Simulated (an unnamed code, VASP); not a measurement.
LiCuAuO2: VASP beside the unnamed code

The input INCAR:

```
SYSTEM = LiCuAuO2
PREC = Accurate ; ENCUT = 520
EDIFF = 1E-7 ; ISMEAR = -1
SIGMA = 0.05 ; LREAL = .FALSE.
LASPH = .TRUE. ; NELM = 60
ALGO = Normal ; ISIF = 2
LWAVE = .FALSE. ; LCHARG = .FALSE.
GGA = PE ; NBANDS = 26
```

The input KPOINTS:

```
regular mesh
0
G
  9 9 4
  0 0 0
```

The input POSCAR:

```
LiCuAuO2
1.0
    2.8161570653     -1.6447820191      0.0000000000
    2.8161570653      1.6447820191      0.0000000000
   -2.0241049714      0.0000000000      7.2386606551
Au Cu O Li
1 1 2 1
Direct
    0.9837460000      0.9837460000      0.9482990000
    0.5381130000      0.5381130000      0.6386720000
    0.8780830000      0.8780830000      0.6511660000
    0.0804940000      0.0804940000      0.2214780000
    0.4258140000      0.4258140000      0.2487190000
```

input.yaml

```yaml
crystal:
  lattice:
    - [2.8161570653, -1.6447820191, 0.0]
    - [2.8161570653, 1.6447820191, 0.0]
    - [-2.0241049714, 0.0, 7.2386606551]
  atoms:
    - { symbol: Au, position: [0.983746, 0.983746, 0.948299] }
    - { symbol: Cu, position: [0.538113, 0.538113, 0.638672] }
    - { symbol: O, position: [0.878083, 0.878083, 0.651166] }
    - { symbol: O, position: [0.080494, 0.080494, 0.221478] }
    - { symbol: Li, position: [0.425814, 0.425814, 0.248719] }
hamiltonian:
  xc: pbe
  pseudopotentials: { kind: paw }
kpoints:
  mp_grid: { grid: [9, 9, 4] }
scf:
  occupations: { method: fermi_dirac, width: 0.05 }
output:
  forces: true
  stress: true
  eigenvalues: true
```

Change from the starting cell: volume scaled by 0.98.

Alike in both runs: task single point; functional PBE; k mesh 9 × 9 × 4; occupations fermi-dirac, width 0.05 eV; no spin polarisation.

|  | VASP | unnamed code |
| --- | --- | --- |
| version | VASP 6.6.1 | unnamed code |
| potentials or method | VASP PAW PBE potentials, release 64 (Au, Cu, O, Li_sv) | unnamed-code PAW |
| plane-wave cutoff (eV) | 520 | 420 |
| valence electrons in the cell | 37 | 53 |

|  | VASP | unnamed code | unnamed code less VASP |
| --- | --- | --- | --- |
| gap on the k mesh at the Fermi level (eV) | none | none | - |
| rms of the force components (eV/Å) | 0.016 | 0.032 | +0.0153 |

Atom by atom the forces differ by 0.027 eV/Å (rms over components). A gap of «none» marks a metal or a gap that the smearing closes. The two sets of potentials don't hold the same shells in valence.

Caveats: an odd number of electrons without spin polarisation forces a metal; a magnetic or distorted state may lie lower; the run has no spin polarisation; semilocal functionals often make such compounds metallic where correlation or magnetic order opens a gap, which also shifts bond lengths. Spin-orbit coupling is left out, which matters for the levels of Au.

Cost of the runs:

- unnamed code: 11 s of wall time on 2 threads of an Arm Neoverse V1, started by `dft run input.yaml --threads 2 --pin off --max-ram 5120MiB --backend cpu --events-out ev --progress --plain --runs-dir out`.

Each time is that of a single run on a shared host, so it is rough. A time includes anything else that the run computed. The unnamed code was a development build. These times show the scale of the cost.
